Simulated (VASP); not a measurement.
# MgRh (Pm-3m) in VASP: settings compared

MgRh is run at these levels: r2SCAN, r2SCAN+D3(BJ); tasks: relaxation of cell and atoms, single point.

Everything below comes from runs of VASP 6.6.1. Logs are shortened: lines on timing, memory, paths and dates and some standing lists are left out, and cuts for length are marked.

## Step 1: The cell of the first run

The structure is cubic, space group Pm-3m (No. 221). Conventional cell: a = 3.091 Å, b = 3.091 Å, c = 3.091 Å, α = 90.00°, β = 90.00°, γ = 90.00°. Within 3.5 Å of Mg (site symmetry m-3m) lie 8 Rh at 2.68 Å and 6 Mg at 3.09 Å. Within 3.5 Å of Rh (site symmetry m-3m) lie 8 Mg at 2.68 Å and 6 Rh at 3.09 Å.

## Step 2: Relaxation of cell and atoms, r2SCAN, target pressure 20 GPa, at which the enthalpy is minimised

The input, POSCAR:

```
MgRh
1.0
    3.0913767185      0.0000000000      0.0000000000
    0.0000000000      3.0913767185      0.0000000000
    0.0000000000      0.0000000000      3.0913767185
Mg Rh
1 1
Direct
    0.0000000000      0.0000000000      0.0000000000
    0.5000000000      0.5000000000      0.5000000000
```

The input, INCAR.step1:

```
SYSTEM = MgRh
  PREC = Accurate
  ENCUT = 600
  ISMEAR = -1
  SIGMA = 0.1
  LREAL = .False.
  LASPH = .True.
  NELM = 100
  GGA = PE
  ALGO = Normal
  EDIFF = 1E-4
  LWAVE = .True.
  LCHARG = .False.
```

The input, INCAR.step2:

```
SYSTEM = MgRh
  PREC = Accurate
  ENCUT = 600
  EDIFF = 1E-7
  ISMEAR = -1
  SIGMA = 0.1
  LREAL = .False.
  LASPH = .True.
  NELM = 100
  ALGO = Normal
  ISIF = 3
  LWAVE = .False.
  LCHARG = .False.
  METAGGA = R2SCAN
  LMIXTAU = .True.
  IBRION = 2
  NSW = 100
  EDIFFG = -0.002
  PSTRESS = 200.0
  ISTART = 1
```

The input, KPOINTS:

```
Automatic mesh
0
Gamma
  16 16 16
  0 0 0
```

Potentials or basis: VASP PAW PBE potentials, release 64 (Mg, Rh_pv).

Launch:

```
$ cat potpaw_PBE.64/Mg/POTCAR potpaw_PBE.64/Rh_pv/POTCAR > POTCAR
$ cp INCAR.step1 INCAR
$ mpirun -np 1 vasp_std > vasp.out
$ cp INCAR.step2 INCAR
$ mpirun -np 1 vasp_std > vasp.out
```

OUTCAR:

```text
SYSTEM = MgRh
   PREC = Accurate
   ENCUT = 600
   EDIFF = 1E-7
   ISMEAR = -1
   LREAL = .False.
   LASPH = .True.
   NELM = 100
   ISIF = 3
   METAGGA = R2SCAN
   IBRION = 2
   NSW = 100
   EDIFFG = -0.002
   PSTRESS = 200.0
   ISTART = 1

 ion  position               nearest neighbor table
   1  0.000  0.000  0.000-   2 2.68   2 2.68   2 2.68   2 2.68   2 2.68   2 2.68   2 2.68   2 2.68

   2  0.500  0.500  0.500-   1 2.68   1 2.68   1 2.68   1 2.68   1 2.68   1 2.68   1 2.68   1 2.68

  LATTYP: Found a simple cubic cell.
 ALAT       =     3.0913767185

  Lattice vectors:

 A1 = (   3.0913767185,   0.0000000000,   0.0000000000)
 A2 = (   0.0000000000,   3.0913767185,   0.0000000000)
 A3 = (   0.0000000000,   0.0000000000,   3.0913767185)

Analysis of symmetry for initial positions (statically):
=====================================================================
 Subroutine PRICEL returns:
 Original cell was already a primitive cell.

 Routine SETGRP: Setting up the symmetry group for a
 simple cubic supercell.

 Subroutine GETGRP returns: Found 48 space group operations
 (whereof 48 operations were pure point group operations)
 out of a pool of 48 trial point group operations.

The static configuration has the point symmetry O_h .

Analysis of symmetry for dynamics (positions and initial velocities):
=====================================================================
 Subroutine PRICEL returns:
 Original cell was already a primitive cell.

 Routine SETGRP: Setting up the symmetry group for a
 simple cubic supercell.

 Subroutine GETGRP returns: Found 48 space group operations
 (whereof 48 operations were pure point group operations)
 out of a pool of 48 trial point group operations.

The dynamic configuration has the point symmetry O_h .

 Subroutine INISYM returns: Found 48 space group operations
 (whereof 48 operations are pure point group operations),
 and found     1 'primitive' translations

----------------------------------------------------------------------------------------

                                     Primitive cell

  volume of cell :      29.5431

  direct lattice vectors                    reciprocal lattice vectors
     3.091376718  0.000000000  0.000000000     0.323480472  0.000000000  0.000000000
     0.000000000  3.091376718  0.000000000     0.000000000  0.323480472  0.000000000
     0.000000000  0.000000000  3.091376718     0.000000000  0.000000000  0.323480472

  length of vectors
     3.091376718  3.091376718  3.091376718     0.323480472  0.323480472  0.323480472

  position of ions in fractional coordinates (direct lattice)
     0.000000000  0.000000000  0.000000000
     0.500000000  0.500000000  0.500000000

  ion indices of the primitive-cell ions
   primitive index   ion index
                 1           1
                 2           2

----------------------------------------------------------------------------------------

 KPOINTS: Automatic mesh

Automatic generation of k-mesh.
 Grid dimensions read from file:
 generate k-points for:   16   16   16

 Generating k-lattice:

  Cartesian coordinates                     Fractional coordinates (reciprocal lattice)
     0.020217529  0.000000000  0.000000000     0.062500000  0.000000000  0.000000000
     0.000000000  0.020217529  0.000000000     0.000000000  0.062500000  0.000000000
     0.000000000  0.000000000  0.020217529     0.000000000  0.000000000  0.062500000

  Length of vectors
     0.020217529  0.020217529  0.020217529

  Shift w.r.t. Gamma in fractional coordinates (k-lattice)
     0.000000000  0.000000000  0.000000000

 Subroutine IBZKPT returns following result:
 ===========================================

 Found    165 irreducible k-points:

 Following reciprocal coordinates:
            Coordinates               Weight
  0.000000  0.000000  0.000000      1.000000
  0.062500  0.000000  0.000000      6.000000
  0.125000  0.000000  0.000000      6.000000
  0.187500  0.000000  0.000000      6.000000
  0.250000  0.000000  0.000000      6.000000
  0.312500  0.000000  0.000000      6.000000
[... 16 lines left out ...]
  0.437500  0.125000  0.000000     24.000000
  0.500000  0.125000  0.000000     12.000000
 [... further k-points ...]
   k-points           NKPTS =    165   k-points in BZ     NKDIM =    165   number of bands    NBANDS=     12
   number of dos      NEDOS =    301   number of ions     NIONS =      2
   total plane-waves  NPLWV =  21952
   dimension x,y,z NGX =    28 NGY =   28 NGZ =   28
   dimension x,y,z NGXF=    56 NGYF=   56 NGZF=   56
   ions per type =               1   1
   NGX,Y,Z   is equivalent  to a cutoff of  15.06, 15.06, 15.06 a.u.
   NGXF,Y,Z  is equivalent  to a cutoff of  30.12, 30.12, 30.12 a.u.
 SYSTEM =  MgRh
   PREC   = accura    normal or accurate (medium, high low for compatibility)
   ISTART =      1    job   : 0-new  1-cont  2-samecut
   ICHARG =      0    charge: 1-file 2-atom 10-const
   ISPIN  =      1    spin polarized calculation?
   LNONCOLLINEAR =      F non collinear calculations
   LSORBIT =      F    spin-orbit coupling
   LASPH  =      T    aspherical Exc in radial PAW
   ENCUT  =  600.0 eV  44.10 Ry    6.64 a.u.   6.17  6.17  6.17*2*pi/ulx,y,z
   NELM   =    100;   NELMIN=  2; NELMDL=  0     # of ELM steps
   EDIFF  = 0.1E-06   stopping-criterion for ELM
   LREAL  =      F    real-space projection
   EDIFFG = -.2E-02   stopping-criterion for IOM
   NSW    =    100    number of steps for IOM
   IBRION =      2    ionic relax: 0-MD 1-quasi-New 2-CG
   NFREE  =      1    steps in history (QN), initial steepest desc. (CG)
   ISIF   =      3    stress and relaxation
   ISYM   =      2    0-nonsym 1-usesym 2-fastsym
   POTIM  = 0.5000    time-step for ionic-motion
   TEBEG  =    0.0;   TEEND  =   0.0 temperature during run
   PSTRESS=  200.0 pullay stress
   NELECT =      17.0000    total number of electrons
   NUPDOWN=      -1.0000    fix difference up-down
   EMIN   =  10.00;   EMAX   =-10.00  energy-range for DOS
   EFERMI =   0.00;   METHOD = LEGACY
   ISMEAR =    -1;   SIGMA  =   0.10  broadening in eV -4-tet -1-fermi 0-gaus
   EFERMI_NEDOS =   21; number of points for ismear=-14 and -15
   IALGO  =     38    algorithm
   IMIX   =      4    mixing-type and parameters
     AMIX     =   0.40;   BMIX     =  1.00
     AMIX_MAG =   1.60;   BMIX_MAG =  1.00
  volume/ion in A,a.u.               =      14.77        99.68
  Fermi-wavevector in a.u.,A,eV,Ry     =   1.361672  2.573187 25.227255  1.854151
  Thomas-Fermi vector in A             =   2.488228
   LORBIT       =      0    0 simple, 1 ext, 2 COOP (PROOUT), +10 PAW based schemes
   METAGGA = R2SCAN    functional components
   LHFCALC =     F    Hartree Fock is set to
   AEXX    =    0.0000 exact exchange contribution
   IVDW    =     0    specifies the selected vdW correction
   LEPSILON=     F    determine dielectric tensor
   LRPA    =     F    only Hartree local field effects (RPA)
 conjugate gradient relaxation of ions
 non-spin polarized calculation
  energy-cutoff  :      600.00
  volume of cell :       29.54
 maximum number of plane-waves:      1021
 NGX is ok and might be reduce to    28
   NGX = 13   NGY = 13   NGZ = 13

--------------------------------------- Ionic step        1  -------------------------------------------

 number of electron      17.0000003 magnetization

 Free energy of the ion-electron system (eV)
  ---------------------------------------------------
  ext. energy  EPLUGINS =         0.00000000
  ---------------------------------------------------
  free energy    TOTEN  =       -29.26829529 eV

  energy without entropy =      -29.23027276  energy(sigma->0) =      -29.24928402

------------------------ aborting loop because EDIFF is reached ----------------------------------------

  FORCE on cell =-STRESS in cart. coord.  units (eV):
  Direction    XX          YY          ZZ          XY          YZ          ZX
  --------------------------------------------------------------------------------------
  -------------------------------------------------------------------------------------
  Total       -0.0379932     -0.0379932     -0.0379932      0.0000000      0.0000000     -0.0000000
  in kB       -2.0604418     -2.0604418     -2.0604418      0.0000000      0.0000000     -0.0000000
  external PRESSURE =    -202.0604418 kB  Pullay stress =     200.0000000 kB
[... 23 lines left out ...]
  enthalpy is  TOTEN    =       -25.5804286403 eV   P V=        3.6878666496

--------------------------------------- Ionic step        2  -------------------------------------------

 number of electron      17.0000002 magnetization

 E-fermi :  10.2581     XC(G=0): -14.2652

 val. band max:       10.2434730187   @ k =   0.4375   0.3125   0.0625
 cond. band min:      10.2600032436   @ k =   0.4375   0.4375   0.0625
 fundamental gap:      0.0165302249
 Fermi energy:        10.2580554244

 k-point     1 :       0.0000    0.0000    0.0000
  band No.  band energies     occupation
      1     -36.6746      2.00000
      2     -36.6746      2.00000
      3     -36.6746      2.00000
      4       1.4215      2.00000
      5       5.5189      2.00000
      6       5.5189      2.00000
      7       9.8525      1.96593
      8       9.8525      1.96593
      9       9.8525      1.96593
     10      21.0440      0.00000
     11      21.0440      0.00000
     12      21.0440      0.00000
[... 532 lines left out ...]
  enthalpy is  TOTEN    =       -25.8134427719 eV   P V=        3.2770203756

--------------------------------------- Ionic step        7  -------------------------------------------

 number of electron      16.9999998 magnetization

 Free energy of the ion-electron system (eV)
  ---------------------------------------------------
  ext. energy  EPLUGINS =         0.00000000
  ---------------------------------------------------
  free energy    TOTEN  =       -29.08366639 eV

  energy without entropy =      -29.05096972  energy(sigma->0) =      -29.06731806

 E-fermi :   8.0735     XC(G=0): -13.2876

 val. band max:        8.0617427923   @ k =   0.5000   0.2500   0.0625
 cond. band min:       8.0805888082   @ k =   0.4375   0.4375   0.0625
 fundamental gap:      0.0188460159
 Fermi energy:         8.0734930987

 k-point     1 :       0.0000    0.0000    0.0000
  band No.  band energies     occupation
      1     -38.6536      2.00000
      2     -38.6536      2.00000
      3     -38.6536      2.00000
      4       0.1069      2.00000
      5       4.3912      2.00000
      6       4.3912      2.00000
      7       7.7388      1.93199
      8       7.7388      1.93199
      9       7.7388      1.93199
     10      17.7470      0.00000
     11      17.7470      0.00000
     12      17.7470      0.00000
[... 374 lines left out ...]
  FREE ENERGIE OF THE ION-ELECTRON SYSTEM (eV)
  ---------------------------------------------------
  free  energy   TOTEN  =       -29.0836663945 eV

  energy  without entropy=      -29.0509697227  energy(sigma->0) =      -29.06731806

  enthalpy is  TOTEN    =       -25.8135182764 eV   P V=        3.2701481181

 reached required accuracy - stopping structural energy minimisation
```

Wall time 14 min (1 thread of Intel Xeon Platinum 8488C (Sapphire Rapids), shared host); peak memory 0.24 GiB.

What came out:

```
Free energy                                                : -29.0837 eV
Relaxed volume                                             : 13.10 Å³/atom
Relaxed cell                                               : a = 2.970 Å, b = 2.970 Å, c = 2.970 Å, α = 90.00°, β = 90.00°, γ = 90.00°
Space group after relaxing (to 0.1 Å)                      : Pm-3m (No. 221)
Energy change on relaxing (the run minimises the enthalpy) : +92.3 meV/atom
Ionic steps                                                : 7
Pressure after relaxing                                    : 20.0 GPa
Band gap on the k mesh                                     : zero (an odd number of electrons rules out a gap without spin polarisation)
```

The path:
| step | energy change (eV) | largest force (eV/Å) | pressure (GPa) | volume (Å³) |
| --- | --- | --- | --- | --- |
| 1 | 0.0000 | 0.0000 | -0.21 | 29.54 |
| 2 | 1.1891 | 0.0000 | 68.23 | 22.27 |
| 3 | 0.1690 | 0.0000 | 18.97 | 26.33 |
| 4 | 0.1817 | 0.0000 | 19.82 | 26.22 |
| 5 | 0.1897 | 0.0000 | 20.35 | 26.16 |
| 6 | 0.1778 | 0.0000 | 19.56 | 26.25 |
| 7 | 0.1846 | 0.0000 | 20.02 | 26.20 |

Final structure:
```
Mg Rh
1.0
     2.96995    0.00000    0.00000
     0.00000    2.96995    0.00000
     0.00000    0.00000    2.96995
Mg Rh
1 1
Direct
  0.00000 0.00000 0.00000
  0.50000 0.50000 0.50000
```

Levels at points of the mesh, in eV from the Fermi level:
| k point | band 7 | band 8 | band 9 | band 10 | band 11 | band 12 |
| --- | --- | --- | --- | --- | --- | --- |
| (0.00, 0.00, 0.00) | -0.33 | -0.33 | -0.33 | 9.67 | 9.67 | 9.67 |
| (0.50, 0.00, 0.00) | -1.64 | -1.64 | -0.16 | 2.25 | 9.77 | 13.23 |
| (0.50, 0.50, 0.00) | -1.48 | 0.75 | 0.75 | 0.95 | 5.63 | 9.08 |
| (0.50, 0.50, 0.50) | 1.03 | 1.03 | 5.10 | 5.10 | 5.10 | 9.49 |

Caveat: the cell is relaxed towards a set pressure, so the run minimises the enthalpy, not the energy; the PAW data sets were made with another functional, which shifts forces and pressure a little.

## Step 3: Single point, r2SCAN+D3(BJ)

This run uses another cell than the first one, of 13.01 Å³/atom.

The input, POSCAR:

```
MgRh
1.0
    2.9632464994      0.0000000000      0.0000000000
    0.0000000000      2.9632464994      0.0000000000
    0.0000000000      0.0000000000      2.9632464994
Mg Rh
1 1
Direct
    0.0000000000      0.0000000000      0.0000000000
    0.5000000000      0.5000000000      0.5000000000
```

The input, INCAR.step1:

```
SYSTEM = MgRh
PREC = Accurate
ENCUT = 750
ISMEAR = -1
SIGMA = 0.1
LREAL = .FALSE.
LASPH = .TRUE.
NELM = 120
NBANDS = 20
GGA = PE
ALGO = Normal
EDIFF = 1E-5
LWAVE = .TRUE.
LCHARG = .FALSE.
GGA_COMPAT = .FALSE.
```

The input, INCAR.step2:

```
SYSTEM = MgRh
PREC = Accurate
ENCUT = 750
EDIFF = 1E-6
ISMEAR = -1
SIGMA = 0.1
LREAL = .FALSE.
LASPH = .TRUE.
NELM = 120
ALGO = Normal
ISIF = 2
LWAVE = .FALSE.
LCHARG = .FALSE.
METAGGA = R2SCAN
LMIXTAU = .TRUE.
IVDW = 12
VDW_S6 = 1.0
VDW_S8 = 0.78981345
VDW_A1 = 0.49484001
VDW_A2 = 5.73083694
NBANDS = 20
ISTART = 1
GGA_COMPAT = .FALSE.
```

The input, KPOINTS:

```
Automatic mesh
0
G
  16 16 16
  0 0 0
```

Potentials or basis: VASP PAW PBE potentials, release 64 (Mg_sv, Rh_sv_GW).

Launch:

```
$ cat potpaw_PBE.64/Mg_sv/POTCAR potpaw_PBE.64/Rh_sv_GW/POTCAR > POTCAR
$ cp INCAR.step1 INCAR
$ mpirun -np 1 vasp_std > vasp.out
$ cp INCAR.step2 INCAR
$ mpirun -np 1 vasp_std > vasp.out
```

Run time: 8.3 min. Hardware: 1 thread of Intel Xeon Platinum 8259CL at 2.50GHz (Skylake/Cascade Lake), shared host; peak memory 0.33 GiB.

It converged, with:

```yaml
Free_energy: -28.7416 eV
Pressure: 17.8 GPa
Band_gap_on_the_k_mesh: zero (an odd number of electrons rules out a gap without spin polarisation)
Dispersion_energy_per_atom: -0.276 eV
```

Levels at points of the mesh, in eV from the Fermi level:
| k point | band 12 | band 13 | band 14 | band 15 | band 16 | band 17 |
| --- | --- | --- | --- | --- | --- | --- |
| (0.00, 0.00, 0.00) | -0.34 | -0.34 | -0.34 | 9.73 | 9.73 | 9.73 |
| (0.50, 0.00, 0.00) | -1.65 | -1.65 | -0.16 | 2.28 | 9.75 | 13.27 |
| (0.50, 0.50, 0.00) | -1.49 | 0.77 | 0.77 | 0.95 | 5.68 | 9.17 |
| (0.50, 0.50, 0.50) | 1.03 | 1.03 | 5.12 | 5.12 | 5.12 | 9.58 |

Caveat: three body term missing; the cell stands under pressure; the PAW data sets were made with another functional, which shifts forces and pressure a little.

(Continued in part 2 of 2.)
